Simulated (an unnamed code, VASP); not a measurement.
**Ti3Al: VASP beside the unnamed code**

Aim: how closely do two programs agree when they are given the same cell, functional and k mesh? The cell is taken from a series of runs on this material, whose earlier steps may have relaxed, scaled, displaced or heated it; both programs get it as it stands.

Calculated with the unnamed code; plane waves, with VASP 6.6.1 beside it; PBE.

### Step 1. The structure

The structure is cubic, space group Fm-3m (No. 225). The conventional cell has a = 6.464 Å, b = 6.464 Å, c = 6.464 Å, α = 90.00°, β = 90.00°, γ = 90.00°. Ti has 4 Ti at 2.80 Å and 4 Al at 2.80 Å nearest. Nearest to Ti lie 8 Ti at 2.80 Å. Nearest to Al lie 8 Ti at 2.80 Å. Farther neighbours are not listed.

### Step 2. The unnamed code: single point, PBE, pair 1

The unnamed code runs on its default PAW (the set named soft_2) files.

With cell and atoms fixed, the geometry can't cause a difference; cores, projectors, grids and the points listed under the comparison can.

Contents of input.yaml:

```yaml
crystal:
  lattice:
    - [0.0, 3.231781, 3.231781]
    - [3.231781, 0.0, 3.231781]
    - [3.231781, 3.231781, 0.0]
  atoms:
    - { symbol: Ti, position: [0.75, 0.75, 0.75], spin: 1.0 }
    - { symbol: Ti, position: [0.25, 0.25, 0.25], spin: 1.0 }
    - { symbol: Ti, position: [0.0, 0.0, 0.0], spin: 1.0 }
    - { symbol: Al, position: [0.5, 0.5, 0.5] }
magnetization:
  spin_polarized: true
kpoints:
  mp_grid: { grid: [6, 6, 6] }
hamiltonian:
  xc: pbe
scf:
  occupations: { method: fermi_dirac, width: 0.1 }
  max_iter: 120
  convergence: { dr2_threshold: 1.0e-08 }
output:
  write_density: true
  write_potential: true
  elf: true
  volumetric_format: npy
```

The run is started by

```console
dft run input.yaml --threads 1 --pin off --max-ram 2048MiB --backend cpu --events-out ev --progress --plain --runs-dir out
```

Numbers of over 12 decimals in the logs are rounded to 6 here.

The program printed:

```text
Engine: dft, aarch64-unknown-linux-gnu
Pseudopotentials: kind: paw
Pseudopotential: Ti, paw, valence charge 12, recommended cutoff 420 eV (normal), Ti.paw
Pseudopotential: Al, paw, valence charge 3, recommended cutoff 420 eV (normal), Al.paw
Functional definition: PBE
  parameter kappa = 0.804
  parameter beta = 0.066725
  exchange = pbe_x(kappa = kappa, mu = beta*pi^2/3)
  correlation = pbe_c(beta = beta)
Crystal: 4 atoms, lattice volume = 67.508 Å³
Basis set: ecut = 420 eV, 1363 PW (Γ)
Bands: 26, of which v1, the nominal top of the filled ones, is band 20 counted from 1 (19 counted from 0)
Symmetry: 48 space group operations
Space group: Fm-3m (ITA 225), of the structure as read, at distance tolerance 4.1e-5 Å
Magnetic group: BNS 225.116 (UNI 1618), of the structure as read, at distance tolerance 4.1e-5 Å
k-points: 16 of 216
Non-local potential: Ti, projectors of the file, l = 0: 3, l = 1: 2, l = 2: 3, l = 3: 1
Non-local potential: Al, projectors of the file, l = 0: 2, l = 1: 2, l = 2: 1
PAW form: soft (Blöchl's): semilocal exchange-correlation on the pseudo side does not see the compensation charge
PAW one-centre angular grid: Ti, 590 points (default); XC on 64 Gauss nodes
PAW one-centre angular grid: Al, 110 points (default); XC on 64 Gauss nodes
Initial density: superposition of atomic densities (chi_scale 0.1, normalization cell)
Starting moments: Σ|m| = 3 μB on 3 of 4 sites
Initial wavefunctions: pseudopotential atomic-orbital guess
Functional: x = pbe(κ = 0.804, μ = 0.219515), c = pbe(β = 0.066725)
SCF iter   1: F=—  HF=-8038.040178 eV  |F-HF|=—  |Δ(HF+E_count)|=         —  Δρ=5.36e-2 (↑5.36e-2 ↓1.86e-2)  dr2=1.66e0  dr2_m=6.45e-1  M=1.215 μB ∫|m|=1.306 μB  β_m=0.30  ethr=3.10e-3  ⟨swp⟩=5.0  Hψ=3102  notcnv=0
Mixer restart at iter 1: flushing history
preconditioner: auto → Kerker (q_TF=auto, 2.490 Å⁻¹)  [metal: Δε(μ)=0.015 eV  Ē_g=3.912 eV  σ=0.100 eV  W_gap=0.04  n_scr=14 (ndim 8)  ℏωp=17.5 eV  f_vac=0.000  D(μ)=6.06/eV (n_scr^D=64)]
spin=Collinear: Kerker preconditioning applied to the charge; magnetization (m = ρ↑ − ρ↓) channel mixes plain (no charge-response kernel on spin).
SCF iter   2: F=—  HF=-8037.272174 eV  |F-HF|=—  |Δ(HF+E_count)|=   7.68e-1  Δρ=3.36e-2 (↑3.36e-2 ↓1.51e-2)  dr2=5.87e-1  dr2_m=2.97e-1  M=1.322 μB ∫|m|=1.399 μB  β_m=0.54  ethr=3.10e-3  ⟨swp⟩=2.0  Hψ=1316  notcnv=0
SCF iter   3: F=—  HF=-8037.153052 eV  |F-HF|=—  |Δ(HF+E_count)|=   1.19e-1  Δρ=6.66e-3 (↑6.66e-3 ↓6.62e-3)  dr2=5.57e-2  dr2_m=1.76e-2  M=1.508 μB ∫|m|=1.558 μB  β_m=0.77  ethr=1.50e-3  ⟨swp⟩=2.8  Hψ=1365  notcnv=0
SCF iter   4: F=—  HF=-8037.221673 eV  |F-HF|=—  |Δ(HF+E_count)|=   6.86e-2  Δρ=2.75e-3 (↑2.53e-3 ↓2.75e-3)  dr2=3.40e-3  dr2_m=3.81e-3  M=1.647 μB ∫|m|=1.693 μB  β_m=0.89  ethr=1.43e-4  ⟨swp⟩=2.2  Hψ=1420  notcnv=0
SCF iter   5: F=—  HF=-8037.224436 eV  |F-HF|=—  |Δ(HF+E_count)|=   2.76e-3  Δρ=2.01e-3 (↑2.01e-3 ↓1.29e-3)  dr2=7.64e-4  dr2_m=1.56e-3  M=1.763 μB ∫|m|=1.816 μB  β_m=0.94  ethr=8.72e-6  ⟨swp⟩=2.0  Hψ=1690  notcnv=0
SCF iter   6: F=—  HF=-8037.224787 eV  |F-HF|=—  |Δ(HF+E_count)|=   3.51e-4  Δρ=6.53e-4 (↑6.53e-4 ↓6.44e-4)  dr2=6.57e-4  dr2_m=1.20e-4  M=1.824 μB ∫|m|=1.883 μB  β_m=0.90  ethr=1.96e-6  ⟨swp⟩=2.1  Hψ=1607  notcnv=0
SCF iter   7: F=—  HF=-8037.225143 eV  |F-HF|=—  |Δ(HF+E_count)|=   3.56e-4  Δρ=3.75e-4 (↑3.75e-4 ↓1.56e-4)  dr2=1.06e-4  dr2_m=3.31e-5  M=1.851 μB ∫|m|=1.913 μB  β_m=0.95  ethr=1.68e-6  ⟨swp⟩=2.5  Hψ=1487  notcnv=0
SCF iter   8: F=—  HF=-8037.225224 eV  |F-HF|=—  |Δ(HF+E_count)|=   8.09e-5  Δρ=1.39e-4 (↑1.39e-4 ↓6.47e-5)  dr2=8.66e-6  dr2_m=5.53e-6  M=1.862 μB ∫|m|=1.926 μB  β_m=0.98  ethr=2.72e-7  ⟨swp⟩=2.0  Hψ=1115  notcnv=0
SCF iter   9: F=—  HF=-8037.225228 eV  |F-HF|=—  |Δ(HF+E_count)|=   3.89e-6  Δρ=2.91e-5 (↑2.91e-5 ↓2.78e-5)  dr2=6.88e-7  dr2_m=3.85e-7  M=1.868 μB ∫|m|=1.932 μB  β_m=0.99  ethr=2.22e-8  ⟨swp⟩=2.1  Hψ=1444  notcnv=0
SCF iter  10: F=—  HF=-8037.225229 eV  |F-HF|=—  |Δ(HF+E_count)|=   8.49e-7  Δρ=9.83e-6 (↑9.83e-6 ↓5.61e-6)  dr2=4.31e-8  dr2_m=3.25e-8  M=1.870 μB ∫|m|=1.934 μB  β_m=0.99  ethr=1.77e-9  ⟨swp⟩=2.0  Hψ=1181  notcnv=0
SCF iter  11: F=—  HF=-8037.225229 eV  |F-HF|=—  |Δ(HF+E_count)|=   2.93e-8  Δρ=3.32e-6 (↑1.94e-6 ↓3.32e-6)  dr2=2.41e-8  dr2_m=1.46e-9  M=1.870 μB ∫|m|=1.935 μB  β_m=1.00  ethr=1.11e-10  ⟨swp⟩=3.0  Hψ=1626  notcnv=0
SCF iter  12: F=—  HF=-8037.225229 eV  |F-HF|=—  |Δ(HF+E_count)|=   2.12e-9  Δρ=2.27e-6 (↑2.27e-6 ↓7.13e-7)  dr2=8.38e-9  dr2_m=5.09e-10  M=1.871 μB ∫|m|=1.935 μB  β_m=1.00  ethr=6.18e-11  ⟨swp⟩=2.0  Hψ=1125  notcnv=0
SCF iter  13: F=-8037.225229 eV  HF=-8037.225229 eV  |F-HF|=3.12e-9  |Δ(HF+E_count)|=   3.67e-9  Δρ=1.19e-6 (↑1.19e-6 ↓5.51e-7)  dr2=3.34e-9  dr2_m=7.91e-11  M=1.871 μB ∫|m|=1.935 μB  ethr=2.15e-11  ⟨swp⟩=1.2  Hψ=2051  notcnv=0
SCF 1 converged in 13 iterations: F = -8037.225229 eV  dr2 = 3.34e-9
  greatest PAW one-centre occupation: 0.999 electrons in one spin orbital (limit 2), on the Ti atom at site 2 (counted from 0), in its partial waves of l = 0
the search or the solves at the SCF's close seem to have found levels that the self-consistency loop had missed (the run counts 1). By its estimate they hold under 1e-12 electrons; where the run keeps them, the occupations were computed again with them
SCF converged after 13 iterations
Magnetization: 1.8705 μB (20.4353 up, 18.5647 down)
Absolute magnetization: 1.9356 μB (∫|ρ↑−ρ↓|, with the PAW one-centre terms)
Spin contamination: 0.0808 ħ² per cell (⟨S²⟩ above its minimum at these occupations)
Per-site moments (μB) at R_I (Å): [(0.245682, 1.154507), (0.245682, 1.154507), (0.956585, 1.154507), (-0.026089, 1.154507)]
Free energy (F): -8037.225229 eV
Harris-Foulkes:  -8037.225229 eV  (|F-HF|=3.12e-9)
Internal energy: -8037.050083 eV  (E = F + TS)
E sigma→0 (E₀):  -8037.137656 eV
Entropy (-TS):   -0.175146 eV (-43.786 meV/atom)
Fermi energy:    11.977352 eV
--- Per-component energies (eV) ---
  E_band       = -491.135964
  E_kinetic    = 841.528185
  E_local      = -2821.548865  (includes V_loc(G=0)·N_el)
  E_nonlocal   = 36.426019
  E_hartree    = 1182.941116
  E_xc         = -332.558471
  E_vxc        = -395.328179  (∫ρ·V_xc dr)
  E_paw        = -3611.442549  (= ΣΔE_a)
  E_vpaw       = -518.095612  (= ΣTr[D̂ρ^β])
  E_aug_tail   = 0.000374  (compensation charges beyond the density's cutoff)
  E_ewald      = -3332.395894
  E_smearing   = -0.175146  (= −TS)
  E_closure    = 0.000000  (closes the sum)
  Σ components = -8037.225229   (vs F -8037.225229, Δ=0.00e0)
--- Band table (eV; the first three rows and the last of 32) ---
  k-point 0 ↑: bands = [... 16 lower, 10.2280, 10.2280, 11.5918, 11.5918, 11.5918, 14.0755, 14.0755, 14.0755, ... 2 higher]
  k-point 1 ↑: bands = [... 16 lower, 10.6774, 10.6774, 11.3962, 11.5526, 11.5526, 13.6368, 13.7685, 13.7685, ... 2 higher]
  k-point 2 ↑: bands = [... 16 lower, 11.1322, 11.2013, 11.2013, 11.5764, 11.5764, 13.0902, 13.1694, 13.1694, ... 2 higher]
  k-point 15 ↓: bands = [... 16 lower, 11.1518, 11.7850, 11.8500, 12.4200, 12.5936, 13.0163, 13.0833, 13.8579, ... 2 higher]
```

It took 5.6 s on 1 thread of Arm Neoverse V2, shared host; peak memory 0.37 GiB.

### Step 3. VASP: single point, PBE, pair 1

The same cell, functional, mesh and smearing now go to VASP, with its own data sets.

Lines of VASP's logs that name or quote its potential files are left out.

Contents of INCAR:

```
SYSTEM = Ti3Al
PREC = Accurate
ENCUT = 400
EDIFF = 1E-06
NELM = 200
ISMEAR = -1
SIGMA = 0.1
LREAL = .FALSE.
ALGO = Normal
GGA = PE
NBANDS = 28
ISPIN = 2
MAGMOM = 0.25 0.25 0.96 -0.03
LASPH = .TRUE.
LMAXMIX = 4
LORBIT = 11
LWAVE = .FALSE.
LCHARG = .FALSE.
ISIF = 2
GGA_COMPAT = .FALSE.
KPAR = 2
```

Contents of POSCAR:

```
Ti3Al
1.0
    0.0000000000      3.2317810000      3.2317810000
    3.2317810000      0.0000000000      3.2317810000
    3.2317810000      3.2317810000      0.0000000000
Ti Al
3 1
Direct
    0.7500000000      0.7500000000      0.7500000000
    0.2500000000      0.2500000000      0.2500000000
    0.0000000000      0.0000000000      0.0000000000
    0.5000000000      0.5000000000      0.5000000000
```

Contents of KPOINTS:

```
Automatic mesh
0
Gamma
6 6 6
0 0 0
```

PAW data sets: Ti_sv and Al (PBE family, release 64).

The run is started by

```console
mpirun -np 2 vasp_std
```

The program printed:

```text
[banner, memory and clock lines left out]
running    2 mpi-ranks, on    1 nodes
 distrk:  each k-point on    1 cores,    2 groups
 distr:  one band on    1 cores,    1 groups

 POSCAR found type information on POSCAR TiAl
 POSCAR found :  2 types and       4 ions
 LDA part: xc-table for (Slater+PW92), standard interpolation
 POSCAR, INCAR and KPOINTS ok, starting setup
 FFT: planning ... GRIDC
 FFT: planning ... GRID_SOFT
 FFT: planning ... GRID
 WAVECAR not read
 entering main loop
       N       E                     dE             d eps       ncg     rms          rms(c)
DAV:   1     0.415822976880E+03    0.41582E+03   -0.16640E+04  1792   0.136E+03
DAV:   2     0.157350244594E+02   -0.40009E+03   -0.39302E+03  1800   0.444E+02
DAV:   3    -0.280299351263E+02   -0.43765E+02   -0.42857E+02  3316   0.130E+02
DAV:   4    -0.315678611939E+02   -0.35379E+01   -0.35134E+01  2608   0.311E+01
DAV:   5    -0.317465491165E+02   -0.17869E+00   -0.17857E+00  2796   0.615E+00    0.155E+01
DAV:   6    -0.278271242700E+02    0.39194E+01   -0.22636E+01  2448   0.348E+01    0.402E+00
DAV:   7    -0.279810344661E+02   -0.15391E+00   -0.16881E+00  2632   0.106E+01    0.336E+00
DAV:   8    -0.279443744608E+02    0.36660E-01   -0.51474E-01  2512   0.668E+00    0.254E+00
DAV:   9    -0.279485326469E+02   -0.41582E-02   -0.28156E-01  2244   0.441E+00    0.106E+00
DAV:  10    -0.279557026044E+02   -0.71700E-02   -0.38169E-02  2264   0.173E+00    0.333E-01
DAV:  11    -0.279548792986E+02    0.82331E-03   -0.99207E-03  2560   0.707E-01    0.243E-01
DAV:  12    -0.279555783595E+02   -0.69906E-03   -0.20634E-03  2492   0.239E-01    0.107E-01
DAV:  13    -0.279556916869E+02   -0.11333E-03   -0.71072E-04  2488   0.173E-01    0.207E-02
DAV:  14    -0.279556971453E+02   -0.54584E-05   -0.41747E-05  2496   0.474E-02    0.104E-02
DAV:  15    -0.279556956271E+02    0.15182E-05   -0.58267E-06  2204   0.166E-02    0.633E-03
DAV:  16    -0.279556953573E+02    0.26984E-06   -0.98838E-07  1220   0.125E-02
   1 F= -.27955695E+02 E0= -.27867905E+02  d E =-.175582E+00  mag=     1.8684
```

From OUTCAR (step 3):

```text
ion  position               nearest neighbor table
   1  0.750  0.750  0.750-   4 2.80   4 2.80   4 2.80   3 2.80   4 2.80   3 2.80   3 2.80   3 2.80

  LATTYP: Found a face centered cubic cell.
 ALAT       =     6.4635620000

 Subroutine GETGRP returns: Found 48 space group operations
 (whereof 48 operations were pure point group operations)

The static configuration has the point symmetry O_h .

 Found     16 irreducible k-points:

   k-points           NKPTS =     16   k-points in BZ     NKDIM =     16   number of bands    NBANDS=     28

   dimension x,y,z NGX =    30 NGY =   30 NGZ =   30
   dimension x,y,z NGXF=    60 NGYF=   60 NGZF=   60

   ENCUT  =  400.0 eV  29.40 Ry    5.42 a.u.   7.45  7.45  7.45*2*pi/ulx,y,z

   NELECT =      39.0000    total number of electrons

 k-points in reciprocal lattice and weights: Automatic mesh
   0.00000000  0.00000000  0.00000000       0.005
   0.16666667  0.00000000  0.00000000       0.037
   0.33333333  0.00000000  0.00000000       0.037
   0.50000000  0.00000000  0.00000000       0.019
   0.16666667  0.16666667  0.00000000       0.028
   0.33333333  0.16666667  0.00000000       0.111
   0.50000000  0.16666667  0.00000000       0.111
  -0.33333333  0.16666667  0.00000000       0.111
  -0.16666667  0.16666667  0.00000000       0.056
[...]
-0.33333333  0.33333333  0.16666667       0.111
  -0.33333333  0.50000000  0.16666667       0.056

 average (electrostatic) potential at core
       1 -72.5501       2 -72.5501       3 -72.1600       4 -71.2506

 E-fermi :   8.1145

 spin component 1
 k-point     1 :       0.0000    0.0000    0.0000
  band No.  band energies     occupation
    ...
     17       6.3668      1.00000
     18       6.3668      1.00000
     19       7.7301      0.97904
     20       7.7301      0.97904
     21       7.7301      0.97904
     22      10.2088      0.00000
     23      10.2088      0.00000
     24      10.2088      0.00000
     25      10.8778      0.00000
     26      10.8778      0.00000
    ...

 k-point     2 :       0.1667    0.0000    0.0000
  band No.  band energies     occupation
    ...
     17       6.8162      1.00000
     18       6.8162      1.00000
     19       7.5355      0.99695
     20       7.6910      0.98573
     21       7.6910      0.98573
     22       9.7695      0.00000
     23       9.9019      0.00000
     24       9.9019      0.00000
     25      10.8167      0.00000
     26      10.8167      0.00000
    ...

 k-point     3 :       0.3333    0.0000    0.0000
  band No.  band energies     occupation
    ...
     17       7.2716      0.99978
     18       7.3397      0.99957
     19       7.3397      0.99957
     20       7.7147      0.98198
     21       7.7147      0.98198
     22       9.2252      0.00002
     23       9.3036      0.00001
     24       9.3036      0.00001
     25      10.7537      0.00000
     26      10.7537      0.00000
    ...

 k-point     4 :       0.5000    0.0000    0.0000
  band No.  band energies     occupation
    ...
     17       7.4118      0.99911
     18       7.4857      0.99814
     19       7.4857      0.99814
     20       7.8930      0.90157
     21       7.8930      0.90157
     22       8.7161      0.00243
     23       8.9762      0.00018
     24       8.9762      0.00018
     25      10.6159      0.00000
     26      10.6159      0.00000
    ...

 k-point     5 :       0.1667    0.1667    0.0000
  band No.  band energies     occupation
    ...
     17       6.6139      1.00000
     18       6.7591      1.00000
     19       7.2835      0.99975
     20       7.7756      0.96734
     21       7.7756      0.96734
     22       9.7262      0.00000
     23       9.7262      0.00000
     24       9.9302      0.00000
     25      10.5762      0.00000
     26      10.9169      0.00000
    ...

 k-point     6 :       0.3333    0.1667    0.0000
  band No.  band energies     occupation
    ...
     17       6.9062      0.99999
     18       7.1515      0.99993
     19       7.2620      0.99980
     20       7.7242      0.98022
     21       7.8528      0.93192
     22       9.2138      0.00002
     23       9.2333      0.00001
     24       9.7721      0.00000
     25      10.3898      0.00000
     26      10.8401      0.00000
    ...

  Total       -0.2778568     -0.2778568     -0.2778568      0.0000000      0.0000000      0.0000000
  in kB       -6.5944075     -6.5944075     -6.5944075      0.0000000      0.0000000      0.0000000
  external PRESSURE =      -6.5944075 kB  Pullay stress =       0.0000000 kB

  energy-cutoff  :      400.00
  volume of cell :       67.51
      direct lattice vectors                 reciprocal lattice vectors
     0.000000000  3.231781000  3.231781000    -0.154713454  0.154713454  0.154713454
     3.231781000  0.000000000  3.231781000     0.154713454 -0.154713454  0.154713454
     3.231781000  3.231781000  0.000000000     0.154713454  0.154713454 -0.154713454

 POSITION                                       TOTAL-FORCE (eV/Angst)
 -----------------------------------------------------------------------------------
      4.84767      4.84767      4.84767        -0.000000     -0.000000     -0.000000
      1.61589      1.61589      1.61589         0.000000     -0.000000     -0.000000
      0.00000      0.00000      0.00000         0.000000      0.000000      0.000000
      3.23178      3.23178      3.23178         0.000000      0.000000      0.000000
 -----------------------------------------------------------------------------------
    total drift:                                0.000000     -0.000000      0.000000

  FREE ENERGIE OF THE ION-ELECTRON SYSTEM (eV)
  ---------------------------------------------------
  free  energy   TOTEN  =       -27.9556953573 eV

  energy  without entropy=      -27.7801137119  energy(sigma->0) =      -27.86790453

 total charge
# of ion       s       p       d       tot
------------------------------------------
    1        2.208   6.126   1.902  10.237
    2        2.208   6.126   1.902  10.237
    3        2.246   6.096   1.970  10.312
    4        0.406   0.416   0.000   0.823
--------------------------------------------------
tot          7.069  18.766   5.774  31.609

 magnetization (x)
# of ion       s       p       d       tot
------------------------------------------
    1        0.003   0.030   0.203   0.236
    2        0.003   0.030   0.203   0.236
    3        0.013   0.030   0.901   0.944
    4       -0.006  -0.013   0.000  -0.020
--------------------------------------------------
tot          0.012   0.076   1.308   1.395

[... 6 further parts left out ...]
```

The k-mesh is coarse for a metal.

The run ends at a pressure of -0.66 GPa.

### Step 4. Side by side

Known differences besides the potentials themselves: VASP starts from the moments at which the unnamed code ended; the cutoff is 420 eV in the unnamed code and 400 eV in VASP; site moments are counted in spheres of each program's own size. Total energies have different zeros and are not compared.

The two programs side by side:

| quantity | unnamed code | VASP | difference |
| --- | --- | --- | --- |
| total moment (μB) | 1.87 | 1.87 | 0.00 |
| moment on Ti3 (μB) | 0.96 | 0.94 | +0.01 |
| moment on Ti1 (μB) | 0.25 | 0.24 | +0.01 |
| moment on Ti2 (μB) | 0.25 | 0.24 | +0.01 |

### Step 5. The unnamed code: single point, PBE, pair 2

With cell and atoms fixed, the geometry can't cause a difference; cores, projectors, grids and the points listed under the comparison can.

The cell is taken from a series of runs on this material, whose earlier steps may have relaxed, scaled, displaced or heated it; both programs get it as it stands.

input.yaml, the sections that differ from step 2:

```yaml
crystal:
  lattice:
    - [0.0, 3.231781, 3.231781]
    - [3.231781, 0.0, 3.231781]
    - [3.231781, 3.231781, 0.0]
  atoms:
    - { symbol: Ti, position: [0.75, 0.75, 0.75], spin: 0.3334 }
    - { symbol: Ti, position: [0.25, 0.25, 0.25], spin: 0.3333 }
    - { symbol: Ti, position: [0.0, 0.0, 0.0], spin: 0.3333 }
    - { symbol: Al, position: [0.5, 0.5, 0.5] }
magnetization:
  spin_polarized: true
  initial_magnetization: 1.0
  spin_locking: { lock_magnetization: hard }
basis:
  ecutwfc: 420.0
# kpoints, hamiltonian, scf: as in step 2
# output: removed
```

The run is started by

```console
dft run input.yaml --threads 1 --pin off --max-ram 2048MiB --backend cpu --events-out ev --progress --plain --runs-dir out
```

The program printed:

```text
[...]
Crystal: 4 atoms, lattice volume = 67.508 Å³
Basis set: ecut = 420 eV, 1363 PW (Γ)
Bands: 24, of which v1, the nominal top of the filled ones, is band 20 counted from 1 (19 counted from 0)
Symmetry: 24 space group operations
[...]
k-points: 16 of 216 (time reversal used)
[...]
Starting moments: Σ|m| = 1 μB on 3 of 4 sites
[...]
Absolute magnetization: 1.1467 μB (∫|ρ↑−ρ↓|, with the PAW one-centre terms)
[...]
Per-site moments (μB) at R_I (Å): [(0.075625, 1.154507), (0.075625, 1.154507), (0.647095, 1.154507), (-0.020020, 1.154507)]
Free energy (F): -8037.205700 eV
[...]
Internal energy: -8037.001882 eV  (E = F + TS)
E sigma→0 (E₀):  -8037.103791 eV
Entropy (-TS):   -0.203817 eV (-50.954 meV/atom)
Fermi energy:    11.958952 (↑ 11.921891, ↓ 11.996012) eV
[...]
[key lines of the parts left out:]
SCF converged after 13 iterations
Magnetization: 1.0000 μB (20.0000 up, 19.0000 down)
```

Run time: 6.8 s. Hardware: 1 thread of Arm Neoverse V2, shared host; peak memory 0.33 GiB.

(Continued in part 2 of 2.)

[Lines on the potential files, build, host, timing and source positions are cut from VASP's logs without a mark.]

[Logs are printed without paths, hosts, clocks, repeated set-up lines and the standing remarks that a program may print on its own settings, such as how far it seeks lower states.]

[Hosts, paths, dates, database ids (printed as entryN), source tags and the programs' standing remarks are cut or masked in the printed files.]

[VASP runs that did not converge can be left out without a line of their own.]
